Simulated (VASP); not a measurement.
A run of VASP 6.6.1:

Contents of INCAR:

```
SYSTEM = NiTeSe
ADDGRID = .FALSE.
ALGO = Normal
EDIFF = 1E-8
ENCUT = 900
GGA = PE
ISIF = 2
ISMEAR = 0
ISPIN = 2
LASPH = .TRUE.
LCHARG = .FALSE.
LMAXMIX = 4
LORBIT = 11
LREAL = .FALSE.
LWAVE = .FALSE.
MAGMOM = 0 0 1
NELM = 100
PREC = Accurate
SIGMA = 0.02
```

Contents of KPOINTS:

```
k-points
0
G
  9 9 6
  0 0 0
```

File POSCAR:

```
NiTeSe
1.0
    3.7194180861      0.0000000000      0.0000000000
   -1.8597090431      3.2211105499      0.0000000000
    0.0000000000      0.0000000000      5.1567735700
Te Se Ni
1 1 1
Direct
    0.6666666667      0.3333333333      0.7493096600
    0.3333333333      0.6666666667      0.2378226800
    0.0000000000      0.0000000000      0.0128676500
```

Potentials or basis: VASP PAW PBE potentials, release 64 (Te, Se, Ni).

Command:

```console
$ cat potpaw_PBE.64/Te/POTCAR potpaw_PBE.64/Se/POTCAR potpaw_PBE.64/Ni/POTCAR > POTCAR
$ mpirun -np 1 vasp_std > vasp.out
```

Hardware: 1 thread of AMD EPYC 7R43 64-Core Processor (Zen 3), on a shared host.

Q: Estimate the wall time of this run.

A: Run time: 8.9 min on 1 thread of AMD EPYC 7R43 64-Core Processor (Zen 3), with other jobs on the host, peak memory 0.44 GiB. Counts: scf iterations 23, k points 62.
